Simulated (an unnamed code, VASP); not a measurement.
# CaF2 in two plane-wave programs, part 2 of 2

One calculation is typed for both programs; each brings its own data sets and cutoff. How far apart do they land?

VASP 6.6.1 and the unnamed code.

So far: The starting structure; VASP: zone-centre phonons, LDA.

**2. VASP: zone-centre phonons, LDA (continued)**

Level of this step: LDA; plane waves and PAW (Ca_sv, F) (VASP).

Numbers of over 12 decimals in the logs are rounded to 6 here.

OUTCAR, selected parts (step 2):

```text
ion  position               nearest neighbor table
   1  0.500  0.500  0.500-   3 2.29   3 2.29   3 2.29   2 2.29   3 2.29   2 2.29   2 2.29   2 2.29

  LATTYP: Found a face centered cubic cell.
 ALAT       =     5.2828172012

 Subroutine GETGRP returns: Found 48 space group operations
 (whereof 48 operations were pure point group operations)

The static configuration has the point symmetry O_h .

 Found    104 irreducible k-points:

   k-points           NKPTS =    104   k-points in BZ     NKDIM =    104   number of bands    NBANDS=     18

   dimension x,y,z NGX =    30 NGY =   30 NGZ =   30
   dimension x,y,z NGXF=    60 NGYF=   60 NGZF=   60

   ENCUT  =  560.0 eV  41.16 Ry    6.42 a.u.   7.21  7.21  7.21*2*pi/ulx,y,z

   NELECT =      24.0000    total number of electrons

 k-points in reciprocal lattice and weights: Automatic mesh
   0.00000000  0.00000000  0.00000000       0.000
   0.07142857  0.00000000  0.00000000       0.003
   0.14285714  0.00000000  0.00000000       0.003
   0.21428571  0.00000000  0.00000000       0.003
   0.28571429  0.00000000  0.00000000       0.003
   0.35714286  0.00000000  0.00000000       0.003
   0.42857143  0.00000000  0.00000000       0.003
   0.50000000  0.00000000  0.00000000       0.001
   0.07142857  0.07142857  0.00000000       0.002
[...]
-0.28571429  0.42857143  0.21428571       0.009
  -0.28571429  0.50000000  0.21428571       0.004

 average (electrostatic) potential at core
       1 -44.6084       2 -76.3523       3 -76.3523

  Total        0.7677405      0.7677405      0.7677405      0.0000000      0.0000000      0.0000000
  in kB       33.3724639     33.3724639     33.3724639      0.0000000      0.0000000      0.0000000
  external PRESSURE =      33.3724639 kB  Pullay stress =       0.0000000 kB

  energy-cutoff  :      560.00
  volume of cell :       36.86
      direct lattice vectors                 reciprocal lattice vectors
     0.000000000  2.641408601  2.641408601    -0.189292940  0.189292940  0.189292940
     2.641408601  0.000000000  2.641408601     0.189292940 -0.189292940  0.189292940
     2.641408601  2.641408601  0.000000000     0.189292940  0.189292940 -0.189292940

 POSITION                                       TOTAL-FORCE (eV/Angst)
 -----------------------------------------------------------------------------------
      2.64141      2.64141      2.64141         0.000000      0.000000      0.000000
      3.96211      3.96211      3.96211         0.000000      0.000000      0.000000
      1.32070      1.32070      1.32070        -0.000000     -0.000000     -0.000000
 -----------------------------------------------------------------------------------
    total drift:                                0.000000     -0.000000      0.000000

 MACROSCOPIC STATIC DIELECTRIC TENSOR (including local field effects in DFT)
 ------------------------------------------------------
           2.380180    -0.000000     0.000000
           0.000000     2.380180     0.000000
          -0.000000    -0.000000     2.380180
 ------------------------------------------------------

 PIEZOELECTRIC TENSOR (including local field effects)  for field in x, y, z        (C/m^2)
          XX          YY          ZZ          XY          YZ          ZX
  --------------------------------------------------------------------------------
  x     0.00000     0.00000     0.00000     0.00000     0.00000     0.00000
  y     0.00000     0.00000     0.00000     0.00000     0.00000     0.00000
  z     0.00000     0.00000     0.00000     0.00000     0.00000     0.00000

 BORN EFFECTIVE CHARGES (including local field effects) (in |e|, cummulative output)
 ---------------------------------------------------------------------------------
 ion    1
    1     2.38477     0.00000     0.00000
    2     0.00000     2.38477     0.00000
    3     0.00000     0.00000     2.38477
 ion    2
    1    -1.19238     0.00000     0.00000
    2     0.00000    -1.19238     0.00000
    3     0.00000     0.00000    -1.19238
 ion    3
    1    -1.19238     0.00000     0.00000
    2     0.00000    -1.19238     0.00000
    3     0.00000     0.00000    -1.19238

 Eigenvectors and eigenvalues of the dynamical matrix
 ----------------------------------------------------

   1 f  =   10.741509 THz    67.490895 2PiTHz  358.298189 cm-1    44.423294 meV
             X         Y         Z           dx          dy          dz
      2.641409  2.641409  2.641409     0.000000   -0.000000    0.000000
      3.962113  3.962113  3.962113    -0.269366    0.653445    0.021247
      1.320704  1.320704  1.320704     0.269366   -0.653445   -0.021247

   2 f  =   10.741509 THz    67.490895 2PiTHz  358.298189 cm-1    44.423294 meV
             X         Y         Z           dx          dy          dz
      2.641409  2.641409  2.641409    -0.000000    0.000000   -0.000000
      3.962113  3.962113  3.962113     0.644796    0.261720    0.125464
      1.320704  1.320704  1.320704    -0.644796   -0.261720   -0.125464

   3 f  =   10.741509 THz    67.490895 2PiTHz  358.298189 cm-1    44.423294 meV
             X         Y         Z           dx          dy          dz
      2.641409  2.641409  2.641409     0.000000    0.000000    0.000000
      3.962113  3.962113  3.962113    -0.108078   -0.067169    0.695563
      1.320704  1.320704  1.320704     0.108078    0.067169   -0.695563

   4 f  =    9.131641 THz    57.375793 2PiTHz  304.598759 cm-1    37.765416 meV
             X         Y         Z           dx          dy          dz
      2.641409  2.641409  2.641409     0.231530   -0.656394    0.012811
      3.962113  3.962113  3.962113    -0.168831    0.478641   -0.009341
      1.320704  1.320704  1.320704    -0.168831    0.478641   -0.009341

   5 f  =    9.131641 THz    57.375793 2PiTHz  304.598759 cm-1    37.765416 meV
             X         Y         Z           dx          dy          dz
      2.641409  2.641409  2.641409    -0.648804   -0.226689    0.110855
      3.962113  3.962113  3.962113     0.473106    0.165301   -0.080835
      1.320704  1.320704  1.320704     0.473106    0.165301   -0.080835

   6 f  =    9.131641 THz    57.375793 2PiTHz  304.598759 cm-1    37.765416 meV
             X         Y         Z           dx          dy          dz
      2.641409  2.641409  2.641409     0.100352    0.048808    0.687146
      3.962113  3.962113  3.962113    -0.073177   -0.035591   -0.501066
      1.320704  1.320704  1.320704    -0.073177   -0.035591   -0.501066

   7 f/i=    0.018669 THz     0.117302 2PiTHz    0.622735 cm-1     0.077209 meV
             X         Y         Z           dx          dy          dz
      2.641409  2.641409  2.641409    -0.141840   -0.697593   -0.092857
      3.962113  3.962113  3.962113    -0.097258   -0.478329   -0.063671
      1.320704  1.320704  1.320704    -0.097258   -0.478329   -0.063671

   8 f/i=    0.018669 THz     0.117302 2PiTHz    0.622735 cm-1     0.077209 meV
             X         Y         Z           dx          dy          dz
      2.641409  2.641409  2.641409    -0.062577    0.106851   -0.707138
      3.962113  3.962113  3.962113    -0.042908    0.073266   -0.484874
      1.320704  1.320704  1.320704    -0.042908    0.073266   -0.484874

   9 f/i=    0.018669 THz     0.117302 2PiTHz    0.622735 cm-1     0.077209 meV
             X         Y         Z           dx          dy          dz
      2.641409  2.641409  2.641409    -0.700958    0.131621    0.081918
      3.962113  3.962113  3.962113    -0.480636    0.090250    0.056170
      1.320704  1.320704  1.320704    -0.480636    0.090250    0.056170

 MACROSCOPIC STATIC DIELECTRIC TENSOR IONIC CONTRIBUTION
 ------------------------------------------------------
           4.201715     0.000000     0.000000
           0.000000     4.201715     0.000000
           0.000000     0.000000     4.201715
 ------------------------------------------------------

 ELASTIC MODULI CONTR FROM IONIC RELAXATION (kBar)
 Direction    XX          YY          ZZ          XY          YZ          ZX
 --------------------------------------------------------------------------------
 XX          -0.0000     -0.0000      0.0000      0.0000     -0.0000     -0.0000
 YY          -0.0000     -0.0000      0.0000     -0.0000     -0.0000     -0.0000
 ZZ           0.0000      0.0000     -0.0000     -0.0000      0.0000      0.0000
 XY           0.0000     -0.0000     -0.0000   -191.0942      0.0000      0.0000
 YZ          -0.0000     -0.0000      0.0000      0.0000   -191.0942      0.0000
 ZX          -0.0000     -0.0000      0.0000      0.0000      0.0000   -191.0942
 --------------------------------------------------------------------------------

 PIEZOELECTRIC TENSOR IONIC CONTR  for field in x, y, z        (C/m^2)
          XX          YY          ZZ          XY          YZ          ZX
  --------------------------------------------------------------------------------
  x    -0.00000     0.00000     0.00000     0.00000     0.00000    -0.00000
  y     0.00000     0.00000    -0.00000     0.00000    -0.00000     0.00000
  z    -0.00000     0.00000     0.00000     0.00000     0.00000    -0.00000
```

**3. The unnamed code: zone-centre phonons, LDA**

The unnamed code runs on its default PAW (the set named soft_2) files.

The same cell, functional (in two slightly different forms) and mesh now go to the unnamed code, which takes its cutoff from its data sets.

The input, input.yaml:

```yaml
crystal:
  lattice:
    - [0.0, 2.6414086006, 2.6414086006]
    - [2.6414086006, 0.0, 2.6414086006]
    - [2.6414086006, 2.6414086006, 0.0]
  atoms:
    - { symbol: Ca, position: [0.5, 0.5, 0.5] }
    - { symbol: F, position: [0.75, 0.75, 0.75] }
    - { symbol: F, position: [0.25, 0.25, 0.25] }
hamiltonian:
  xc: lda
  pseudopotentials: { kind: paw }
kpoints:
  mp_grid: { grid: [14, 14, 14] }
scf:
  occupations: { method: fixed }
phonons:
  method: dfpt
  qpoints: [[0, 0, 0]]
  dielectric: true
  rigid_motions: translations
```

On the command line:

```bash
$ dft run input.yaml --threads 4 --pin off --max-ram 9216MiB --backend cpu --events-out ev --progress --plain --runs-dir out
```

The log of the run:

```text
Engine: dft, aarch64-unknown-linux-gnu
Pseudopotentials: kind: paw
Pseudopotential: Ca, paw, valence charge 10, recommended cutoff 420 eV (normal), Ca.paw
Pseudopotential: F, paw, valence charge 7, recommended cutoff 420 eV (normal), F.paw
Functional definition: SPW92
  exchange = slater_x
  correlation = pw_c
Crystal: 3 atoms, lattice volume = 36.858 Å³
Basis set: ecut = 420 eV, 725 PW (Γ), exchange–correlation on 50×50×50 points (8 copies of the dense FFT grid, shifted against one another)
Bands: 16, of which v1, the nominal top of the filled ones, is band 12 counted from 1 (11 counted from 0)
Symmetry: 48 space group operations
k-points: 428 of 2744 (irreducible under 4 space group operations, time reversal used)
Non-local potential: Ca, projectors of the file, l = 0: 3, l = 1: 2, l = 2: 2
Non-local potential: F, projectors of the file, l = 0: 2, l = 1: 2, l = 2: 1
PAW form: soft (Blöchl's): semilocal exchange-correlation on the pseudo side does not see the compensation charge
PAW frozen core: Ca, regenerated for the run's functional, and the local potential with it (the file was generated under x = pbe(κ = 0.804, μ = 0.219515), c = pbe(β = 0.066725))
PAW frozen core: F, regenerated for the run's functional, and the local potential with it (the file was generated under x = pbe(κ = 0.804, μ = 0.219515), c = pbe(β = 0.066725))
PAW one-centre angular grid: Ca, 110 points (default); XC on 64 Gauss nodes
PAW one-centre angular grid: F, 110 points (default); XC on 64 Gauss nodes
Initial density: superposition of atomic densities (neutral atoms: chi_scale 0, normalization atom), corrected by the library's trained network
Initial wavefunctions: pseudopotential atomic-orbital guess
Functional: x = slater, c = lda
SCF iter   1: F=—  HF=-3366.680697 eV  |F-HF|=—  |Δ(HF+E_count)|=         —  Δρ=1.97e-2  dr2=1.00e-1  ethr=1.77e-3  ⟨swp⟩=4.5  Hψ=35076  notcnv=0  defer=448
preconditioner: auto → none  [insulator: Δε(μ)=7.264 eV  Ē_g=18.517 eV  n_scr=14 (ndim 8)  ℏωp=28.7 eV  f_vac=0.092  ε∞_Penn≈3.4]
SCF iter   2: F=—  HF=-3366.654370 eV  |F-HF|=—  |Δ(HF+E_count)|=   2.63e-2  Δρ=9.91e-3  dr2=1.69e-2  ethr=4.17e-4  ⟨swp⟩=2.0  Hψ=15428  notcnv=0  defer=825
SCF iter   3: F=—  HF=-3366.648856 eV  |F-HF|=—  |Δ(HF+E_count)|=   5.51e-3  Δρ=2.05e-3  dr2=7.91e-4  ethr=7.04e-5  ⟨swp⟩=2.0  Hψ=10610  notcnv=0  defer=841
SCF iter   4: F=—  HF=-3366.648624 eV  |F-HF|=—  |Δ(HF+E_count)|=   2.32e-4  Δρ=4.98e-4  dr2=2.48e-5  ethr=3.30e-6  ⟨swp⟩=2.6  Hψ=11162  notcnv=0  defer=844
SCF iter   5: F=—  HF=-3366.648615 eV  |F-HF|=—  |Δ(HF+E_count)|=   8.80e-6  Δρ=3.18e-5  dr2=1.40e-7  ethr=1.03e-7  ⟨swp⟩=2.9  Hψ=12370  notcnv=0  defer=224
SCF iter   6: F=—  HF=-3366.648616 eV  |F-HF|=—  |Δ(HF+E_count)|=   1.05e-6  Δρ=2.83e-6  dr2=2.09e-9  ethr=5.85e-10  ⟨swp⟩=2.2  Hψ=11203  notcnv=0  defer=7
SCF iter   7: F=-3366.648616 eV  HF=-3366.648616 eV  |F-HF|=1.68e-11  |Δ(HF+E_count)|=  2.08e-10  Δρ=2.88e-7  dr2=2.08e-11  ethr=1.00e-12  ⟨swp⟩=7.7  Hψ=42573  notcnv=0
SCF 1 converged in 7 iterations: F = -3366.648616 eV  dr2 = 2.08e-11
  greatest PAW one-centre occupation: 0.996 electrons in one spin orbital (limit 2), on the Ca atom at site 0 (counted from 0), in its partial waves of l = 0
NSCF: frozen V_eff on 2 k-points
DFPT response loops at Γ: preconditioner auto → none (the input reference at scf.mixing.eps_inf says where Resta's filter doesn't serve); β = 0.50; Broyden in place of MSR1
SCF converged after 7 iterations
Free energy (F): -3366.648616 eV
Harris-Foulkes:  -3366.648616 eV  (|F-HF|=1.68e-11)
Internal energy: -3366.648616 eV  (E = F + TS)
E sigma→0 (E₀):  -3366.648616 eV
Fermi energy:    3.915280 eV
--- Per-component energies (eV) ---
  E_band       = -167.424907
  E_kinetic    = 692.882801
  E_local      = -1705.506980  (includes V_loc(G=0)·N_el)
  E_nonlocal   = 218.579869
  E_hartree    = 601.273956
  E_xc         = -293.816260
  E_vxc        = -375.372362  (∫ρ·V_xc dr)
  E_paw        = -1191.784023  (= ΣΔE_a)
  E_vpaw       = -200.560203  (= ΣTr[D̂ρ^β])
  E_aug_tail   = 0.004112  (compensation charges beyond the density's cutoff)
  E_ewald      = -1688.791760
  E_core_change = 0.509669  (= ΣΔE_core)
  E_smearing   = -0.000000  (= −TS)
  E_closure    = -0.000000  (closes the sum)
  Σ components = -3366.648616   (vs F -3366.648616, Δ=0.00e0)
--- Band table (eV; the first three rows and the last of 428) ---
  k-point 0: bands = [... 8 lower, 1.4144, 3.6405, 3.6405, 3.6405, 11.4497, 13.3251, 13.3251, 15.9197]
  k-point 1: bands = [... 8 lower, 1.4713, 3.5676, 3.6122, 3.6122, 11.5952, 13.3404, 13.3404, 15.8556]
  k-point 2: bands = [... 8 lower, 1.6303, 3.3742, 3.5323, 3.5323, 11.9880, 13.3827, 13.3827, 15.6969]
  k-point 427: bands = [... 8 lower, 2.7113, 2.7584, 3.5730, 3.7638, 12.4459, 14.0264, 14.3889, 14.4350]
--- Phonons (Γ-DFPT): 2 representative perturbations + reference, on 428 of 2744 k-points (Σ response iterations 6) ---
  k mesh reduced under 4 symmetry operations, with k and −k counted as one. Each operation leaves every solved perturbation unchanged. A smaller set is not considered because the run solves the response to a homogeneous field
  ASR residual: 2.040e-4 → 0.000e0 eV/Å²; symmetrization residual: 2.095e-6 eV/Å²
  ASR residual per site (eV/Å²): 2.04e-4 1.39e-4 1.39e-4
  Γ frequencies (cm⁻¹): 0.00 0.00 0.00 295.09 295.09 295.09 352.65 352.65 352.65
  ε∞ (high-frequency dielectric tensor):
        2.386974    -0.000000    -0.000000
        0.000000     2.386974     0.000000
       -0.000000    -0.000000     2.386974
  ε⁰ (static dielectric tensor: ions relaxed, cell fixed):
        6.866545    -0.000000    -0.000000
       -0.000000     6.866545    -0.000000
       -0.000000    -0.000000     6.866545
  ε⁰ − ε∞ (ionic part):
        4.479571    -0.000000    -0.000000
       -0.000000     4.479571    -0.000000
       -0.000000    -0.000000     4.479571
  softest optical mode at Γ: 295.09 cm⁻¹; the repairs (sum rule, projections) moved no ω² at Γ by more than (1.50 cm⁻¹)²
  Born effective charges Z* (e; rows j = field, columns β = displacement):
    site 0:
         2.38724   -0.00000   -0.00000
         0.00000    2.38724    0.00000
         0.00000   -0.00000    2.38724
    site 1:
        -1.19362    0.00000    0.00000
        -0.00000   -1.19362   -0.00000
         0.00000    0.00000   -1.19362
    site 2:
        -1.19362   -0.00000    0.00000
        -0.00000   -1.19362   -0.00000
         0.00000    0.00000   -1.19362
  Z* charge neutrality: 1.279e-5 e pre-enforcement
  k-mesh period / interband length: 52.3 Å / 0.87 Å = 60.14 at k = (0.0000, 0.0000, 0.0000), direct gap 7.809 eV — 14 or more, which is no proof of convergence
  optical modes at Γ without the LO–TO term, one row a degenerate level:
      ω (cm⁻¹)  modes    IR ((D/Å)²/amu)
        295.09      3            20.2225
        352.65      3             0.0000
  optical modes at Γ + LO–TO along q̂ = [1.0000, 0.0000, 0.0000]:
      ω (cm⁻¹)  modes    IR ((D/Å)²/amu)
        295.09      2            13.4817
        352.65      3             0.0000
        500.49      1             6.7408
  optical modes at Γ + LO–TO along q̂ = [0.0000, 1.0000, 0.0000]:
      ω (cm⁻¹)  modes    IR ((D/Å)²/amu)
        295.09      2            13.4817
        352.65      3             0.0000
        500.49      1             6.7408
  optical modes at Γ + LO–TO along q̂ = [0.0000, 0.0000, 1.0000]:
      ω (cm⁻¹)  modes    IR ((D/Å)²/amu)
        295.09      2            13.4817
        352.65      3             0.0000
        500.49      1             6.7408
--- Phonons (arbitrary-q DFPT): 1 explicit q-point ---
  q = [0, 0, 0] (of the zone-centre solve; hermiticity 6.49e-7, symmetrization 1.10e-8): -0.00 0.00 0.00 295.09 295.09 295.09 352.65 352.65 352.65
  sum rule: each row above includes the acoustic sum rule's correction from the zone centre's row sums; it moved no ω² by more than (1.41 cm⁻¹)²
```

Elapsed: 33 s, on 4 threads of Arm Neoverse V1, shared host; peak memory 1.1 GiB; 2.1 min of CPU time.

In the SCF lines HF is the Harris–Foulkes energy and dr2 the Hartree energy of the density residual, in eV; the loop may stop once dr2 is under the threshold and the program's other checks hold. Hψ counts applications of the Hamiltonian.

**4. Side by side**

Known differences besides the PAW data sets themselves: the two LDA forms differ slightly; the cutoff is 420 eV in the unnamed code and 560 eV in VASP; the unnamed code makes its cores anew for this functional, VASP keeps those of its LDA data sets. Total energies have different zeros and are not compared.

The two programs side by side:

```
                                     quantity  unnamed  VASP  difference
                                        ε∞ xx    2.39   2.38     +0.29 %
                                        ε∞ yy    2.39   2.38     +0.29 %
                                        ε∞ zz    2.39   2.38     +0.29 %
Born charge of Ca1 (mean of the diagonal) (e)    2.39   2.38        0.00
 Born charge of F2 (mean of the diagonal) (e)   -1.19  -1.19        0.00
                           mode 4 to 6 (cm⁻¹)   295.1  304.6     -3.12 %
                           mode 7 to 9 (cm⁻¹)   352.6  358.3     -1.58 %
```

**5. What moves the difference**

An all-electron run, which needs no data sets, serves as referee.

```
                              run  difference in mode 4 to 6 (%)
                         as above                           -3.1
The unnamed code's all-electron LAPW method                           -2.9
```

The further unnamed-code run took 64 s on 4 threads of Arm Neoverse V1, shared host.

**6. Summary of results**

| Property | Result |
| --- | --- |
| difference in mode 4 to 6 (zone-centre phonons, LDA) | -3.1 % |

**Reading.** The difference in mode 4 to 6 is -3.1 % (zone-centre phonons, LDA), at about the 3 % picked in this series as the mark of a large difference. For zone-centre phonons, LDA: no further run halves the difference in mode 4 to 6; only the unnamed code's side was varied. The all-electron run, which needs no data set, lies 2.9 % from VASP and 0.17 % from the unnamed code's PAW result, so it sides with the unnamed code. How closely two codes agree says nothing of how well the functional describes the real material.

[Lines on the potential files, build, host, timing and source positions are cut from VASP's logs without a mark.]

[Logs are printed without paths, hosts, clocks, repeated set-up lines and the standing remarks that a program may print on its own settings, such as how far it seeks lower states.]

[Hosts, paths, dates, database ids (printed as entryN), source tags and the programs' standing remarks are cut or masked in the printed files.]
